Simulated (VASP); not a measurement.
# ZnAg (Pm-3m) in VASP: electric field gradients with PBEsol

Aim: the electric field gradients of ZnAg with PBEsol.

Everything below comes from runs of VASP 6.6.1. Logs are shortened: lines on timing, memory, paths and dates and some standing lists are left out, and cuts for length are marked.

## 1. The cell of the first run

The structure is cubic, space group Pm-3m (No. 221). Conventional cell: a = 3.156 Å, b = 3.156 Å, c = 3.156 Å, α = 90.00°, β = 90.00°, γ = 90.00°. Within 3.6 Å of Zn (site symmetry m-3m) lie 8 Ag at 2.73 Å and 6 Zn at 3.16 Å. Ag (site symmetry m-3m) has 8 Zn at 2.73 Å and 6 Ag at 3.16 Å within 3.6 Å.

## 2. Electric field gradients, PBEsol

Contents of INCAR:

```
SYSTEM = ZnAg
ALGO = Normal
EDIFF = 1E-8
ENCUT = 520
GGA = PS
ISIF = 2
ISMEAR = -1
LASPH = .True.
LCHARG = .False.
LEFG = .True.
LREAL = .False.
LWAVE = .False.
NBANDS = 18
NELM = 100
PREC = Accurate
SIGMA = 0.05
```

Contents of KPOINTS:

```
k-points
0
Gamma
  10 10 10
  0 0 0
```

Contents of POSCAR:

```
ZnAg
1.0
    3.1560000000      0.0000000000      0.0000000000
    0.0000000000      3.1560000000      0.0000000000
    0.0000000000      0.0000000000      3.1560000000
Zn Ag
1 1
Direct
    0.5000000000      0.5000000000      0.5000000000
    0.0000000000      0.0000000000      0.0000000000
```

Potentials or basis: VASP PAW PBE potentials, release 64 (Zn, Ag).

Launch:

```
cat potpaw_PBE.64/Zn/POTCAR potpaw_PBE.64/Ag/POTCAR > POTCAR
mpirun -np 1 vasp_std > vasp.out
```

OUTCAR:

```text
SYSTEM = ZnAg
   EDIFF = 1E-8
   ENCUT = 520
   GGA = PS
   ISIF = 2
   ISMEAR = -1
   LASPH = .True.
   LREAL = .False.
   NELM = 100
   PREC = Accurate

 ion  position               nearest neighbor table
   1  0.500  0.500  0.500-   2 2.73   2 2.73   2 2.73   2 2.73   2 2.73   2 2.73   2 2.73   2 2.73

   2  0.000  0.000  0.000-   1 2.73   1 2.73   1 2.73   1 2.73   1 2.73   1 2.73   1 2.73   1 2.73

  LATTYP: Found a simple cubic cell.
 ALAT       =     3.1560000000

  Lattice vectors:

 A1 = (   3.1560000000,   0.0000000000,   0.0000000000)
 A2 = (   0.0000000000,   3.1560000000,   0.0000000000)
 A3 = (   0.0000000000,   0.0000000000,   3.1560000000)

Analysis of symmetry for initial positions (statically):
=====================================================================
 Subroutine PRICEL returns:
 Original cell was already a primitive cell.

 Routine SETGRP: Setting up the symmetry group for a
 simple cubic supercell.

 Subroutine GETGRP returns: Found 48 space group operations
 (whereof 48 operations were pure point group operations)
 out of a pool of 48 trial point group operations.

The static configuration has the point symmetry O_h .

Analysis of symmetry for dynamics (positions and initial velocities):
=====================================================================
 Subroutine PRICEL returns:
 Original cell was already a primitive cell.

 Routine SETGRP: Setting up the symmetry group for a
 simple cubic supercell.

 Subroutine GETGRP returns: Found 48 space group operations
 (whereof 48 operations were pure point group operations)
 out of a pool of 48 trial point group operations.

The dynamic configuration has the point symmetry O_h .

 Subroutine INISYM returns: Found 48 space group operations
 (whereof 48 operations are pure point group operations),
 and found     1 'primitive' translations

----------------------------------------------------------------------------------------

                                     Primitive cell

  volume of cell :      31.4348

  direct lattice vectors                    reciprocal lattice vectors
     3.156000000  0.000000000  0.000000000     0.316856781  0.000000000  0.000000000
     0.000000000  3.156000000  0.000000000     0.000000000  0.316856781  0.000000000
     0.000000000  0.000000000  3.156000000     0.000000000  0.000000000  0.316856781

  length of vectors
     3.156000000  3.156000000  3.156000000     0.316856781  0.316856781  0.316856781

  position of ions in fractional coordinates (direct lattice)
     0.500000000  0.500000000  0.500000000
     0.000000000  0.000000000  0.000000000

  ion indices of the primitive-cell ions
   primitive index   ion index
                 1           1
                 2           2

----------------------------------------------------------------------------------------

 KPOINTS: k-points

Automatic generation of k-mesh.
 Grid dimensions read from file:
 generate k-points for:   10   10   10

 Generating k-lattice:

  Cartesian coordinates                     Fractional coordinates (reciprocal lattice)
     0.031685678  0.000000000  0.000000000     0.100000000  0.000000000  0.000000000
     0.000000000  0.031685678  0.000000000     0.000000000  0.100000000  0.000000000
     0.000000000  0.000000000  0.031685678     0.000000000  0.000000000  0.100000000

  Length of vectors
     0.031685678  0.031685678  0.031685678

  Shift w.r.t. Gamma in fractional coordinates (k-lattice)
     0.000000000  0.000000000  0.000000000

 Subroutine IBZKPT returns following result:
 ===========================================

 Found     56 irreducible k-points:

 Following reciprocal coordinates:
            Coordinates               Weight
  0.000000  0.000000  0.000000      1.000000
  0.100000  0.000000  0.000000      6.000000
  0.200000  0.000000  0.000000      6.000000
  0.300000  0.000000  0.000000      6.000000
  0.400000  0.000000  0.000000      6.000000
  0.500000  0.000000  0.000000      3.000000
[... 16 lines left out ...]
  0.200000  0.100000  0.100000     24.000000
  0.300000  0.100000  0.100000     24.000000
 [... further k-points ...]
   k-points           NKPTS =     56   k-points in BZ     NKDIM =     56   number of bands    NBANDS=     18
   number of dos      NEDOS =    301   number of ions     NIONS =      2
   total plane-waves  NPLWV =  13824
   dimension x,y,z NGX =    24 NGY =   24 NGZ =   24
   dimension x,y,z NGXF=    48 NGYF=   48 NGZF=   48
   ions per type =               1   1
   NGX,Y,Z   is equivalent  to a cutoff of  12.64, 12.64, 12.64 a.u.
   NGXF,Y,Z  is equivalent  to a cutoff of  25.28, 25.28, 25.28 a.u.
 SYSTEM =  ZnAg
   PREC   = accura    normal or accurate (medium, high low for compatibility)
   ISTART =      0    job   : 0-new  1-cont  2-samecut
   ICHARG =      2    charge: 1-file 2-atom 10-const
   ISPIN  =      1    spin polarized calculation?
   LNONCOLLINEAR =      F non collinear calculations
   LSORBIT =      F    spin-orbit coupling
   LASPH  =      T    aspherical Exc in radial PAW
   ENCUT  =  520.0 eV  38.22 Ry    6.18 a.u.   5.87  5.87  5.87*2*pi/ulx,y,z
   NELM   =    100;   NELMIN=  2; NELMDL= -5     # of ELM steps
   EDIFF  = 0.1E-07   stopping-criterion for ELM
   LREAL  =      F    real-space projection
   EDIFFG = 0.1E-06   stopping-criterion for IOM
   NSW    =      0    number of steps for IOM
   IBRION =     -1    ionic relax: 0-MD 1-quasi-New 2-CG
   NFREE  =      0    steps in history (QN), initial steepest desc. (CG)
   ISIF   =      2    stress and relaxation
   ISYM   =      2    0-nonsym 1-usesym 2-fastsym
   POTIM  = 0.5000    time-step for ionic-motion
   TEBEG  =    0.0;   TEEND  =   0.0 temperature during run
   PSTRESS=    0.0 pullay stress
   NELECT =      23.0000    total number of electrons
   NUPDOWN=      -1.0000    fix difference up-down
   EMIN   =  10.00;   EMAX   =-10.00  energy-range for DOS
   EFERMI =   0.00;   METHOD = LEGACY
   ISMEAR =    -1;   SIGMA  =   0.05  broadening in eV -4-tet -1-fermi 0-gaus
   EFERMI_NEDOS =   21; number of points for ismear=-14 and -15
   IALGO  =     38    algorithm
   IMIX   =      4    mixing-type and parameters
     AMIX     =   0.40;   BMIX     =  1.00
     AMIX_MAG =   1.60;   BMIX_MAG =  1.00
  volume/ion in A,a.u.               =      15.72       106.07
  Fermi-wavevector in a.u.,A,eV,Ry     =   1.475187  2.787699 29.608687  2.176177
  Thomas-Fermi vector in A             =   2.589867
   LORBIT       =      0    0 simple, 1 ext, 2 COOP (PROOUT), +10 PAW based schemes
   GGA     = PS    functional components
   LHFCALC =     F    Hartree Fock is set to
   AEXX    =    0.0000 exact exchange contribution
   IVDW    =     0    specifies the selected vdW correction
   LEPSILON=     F    determine dielectric tensor
   LRPA    =     F    only Hartree local field effects (RPA)
 non-spin polarized calculation
  energy-cutoff  :      520.00
  volume of cell :       31.43
 maximum number of plane-waves:       870
 NGX is ok and might be reduce to    24
   NGX = 11   NGY = 11   NGZ = 11

 number of electron      23.0000018 magnetization

 Free energy of the ion-electron system (eV)
  ---------------------------------------------------
  ext. energy  EPLUGINS =         0.00000000
  ---------------------------------------------------
  free energy    TOTEN  =        -5.00390665 eV

  energy without entropy =       -4.99760263  energy(sigma->0) =       -5.00075464

 E-fermi :   6.2360     XC(G=0): -12.2417

 val. band max:        6.1807501034   @ k =   0.4000   0.3000   0.2000
 cond. band min:       6.3027059910   @ k =   0.5000   0.4000   0.3000
 fundamental gap:      0.1219558876
 Fermi energy:         6.2359883850

 k-point     1 :       0.0000    0.0000    0.0000
  band No.  band energies     occupation
      1      -3.3063      2.00000
      2      -1.7051      2.00000
      3      -1.7051      2.00000
      4      -1.1094      2.00000
      5      -1.1094      2.00000
      6      -1.1094      2.00000
[... 10 lines left out ...]
     17      17.2556      0.00000
     18      25.4086      0.00000

 k-point     2 :       0.1000    0.0000    0.0000
  band No.  band energies     occupation
      1      -3.1416      2.00000
      2      -1.6741      2.00000
      3      -1.6609      2.00000
      4      -1.1122      2.00000
      5      -1.1122      2.00000
      6      -1.0966      2.00000
[... 10 lines left out ...]
     17      18.5010      0.00000
     18      24.6881      0.00000
[... 442 lines left out ...]
 k-point    24 :       0.3000    0.1000    0.1000
  band No.  band energies     occupation
      1      -1.7832      2.00000
      2      -1.4355      2.00000
      3      -1.3323      2.00000
      4      -1.1640      2.00000
      5      -1.1091      2.00000
      6      -0.9778      2.00000
[... 10 lines left out ...]
     17      19.2424      0.00000
     18      20.0021      0.00000

 [... further k-points ...]
[... 5 lines left out ...]
  --------------------------------------------------------------------------------------
  -------------------------------------------------------------------------------------
  Total       -0.7270184     -0.7270184     -0.7270184     -0.0000000     -0.0000000      0.0000000
  in kB      -37.0548434    -37.0548434    -37.0548434     -0.0000000     -0.0000000      0.0000000
  external PRESSURE =     -37.0548434 kB  Pullay stress =       0.0000000 kB

 VOLUME and BASIS-vectors are now :
 -----------------------------------------------------------------------------
  energy-cutoff  :      520.00
  volume of cell :       31.43
      direct lattice vectors                 reciprocal lattice vectors
     3.156000000  0.000000000  0.000000000     0.316856781  0.000000000  0.000000000
     0.000000000  3.156000000  0.000000000     0.000000000  0.316856781  0.000000000
     0.000000000  0.000000000  3.156000000     0.000000000  0.000000000  0.316856781

 POSITION                                       TOTAL-FORCE (eV/Angst)
 -----------------------------------------------------------------------------------
      1.57800      1.57800      1.57800         0.000000      0.000000      0.000000
      0.00000      0.00000      0.00000         0.000000      0.000000      0.000000
 -----------------------------------------------------------------------------------
    total drift:                                0.000000      0.000000     -0.000000

  FREE ENERGIE OF THE ION-ELECTRON SYSTEM (eV)
  ---------------------------------------------------
  free  energy   TOTEN  =        -5.0039066536 eV

  energy  without entropy=       -4.9976026328  energy(sigma->0) =       -5.00075464

 Electric field gradients (V/A^2)
---------------------------------------------------------------------
 ion       V_xx      V_yy      V_zz      V_xy      V_xz      V_yz
---------------------------------------------------------------------
   1       0.000     0.000    -0.000    -0.000    -0.000     0.000
   2       0.000     0.000     0.000     0.000     0.000    -0.000
---------------------------------------------------------------------

 Electric field gradients after diagonalization (V/A^2)
 (convention: |V_zz| > |V_xx| > |V_yy|)
----------------------------------------------------------------------
 ion       V_xx      V_yy      V_zz     asymmetry (V_yy - V_xx)/ V_zz
----------------------------------------------------------------------
   1      -0.000     0.000     0.000       0.828
   2       0.000     0.000     0.000      -0.568
----------------------------------------------------------------------

           NMR quadrupolar parameters

 Cq : quadrupolar parameter    Cq=e*Q*V_zz/h
 eta: asymmetry parameters     (V_yy - V_xx)/ V_zz
 Q  : nuclear electric quadrupole moment in mb (millibarn)
----------------------------------------------------------------------
 ion       Cq(MHz)       eta       Q (mb)
----------------------------------------------------------------------
   1       0.000       0.828       1.000
   2       0.000      -0.568       1.000
----------------------------------------------------------------------
```

Wall time 9.3 s (1 thread of Intel Xeon 6975P-C (Granite Rapids), shared host); peak memory 0.16 GiB.

What came out:

- Free energy: -5.0039 eV
- Pressure: -3.7 GPa
- Band gap on the k mesh: zero (an odd number of electrons rules out a gap without spin polarisation)
- Largest electric field gradient by atom: under 0.05 V/Å² on every atom

Caveat: the cell stands under tension; the PAW data sets were made with another functional, which shifts forces and pressure a little.

The gap in the log of VASP goes by the Fermi energy; the results here count the filled bands.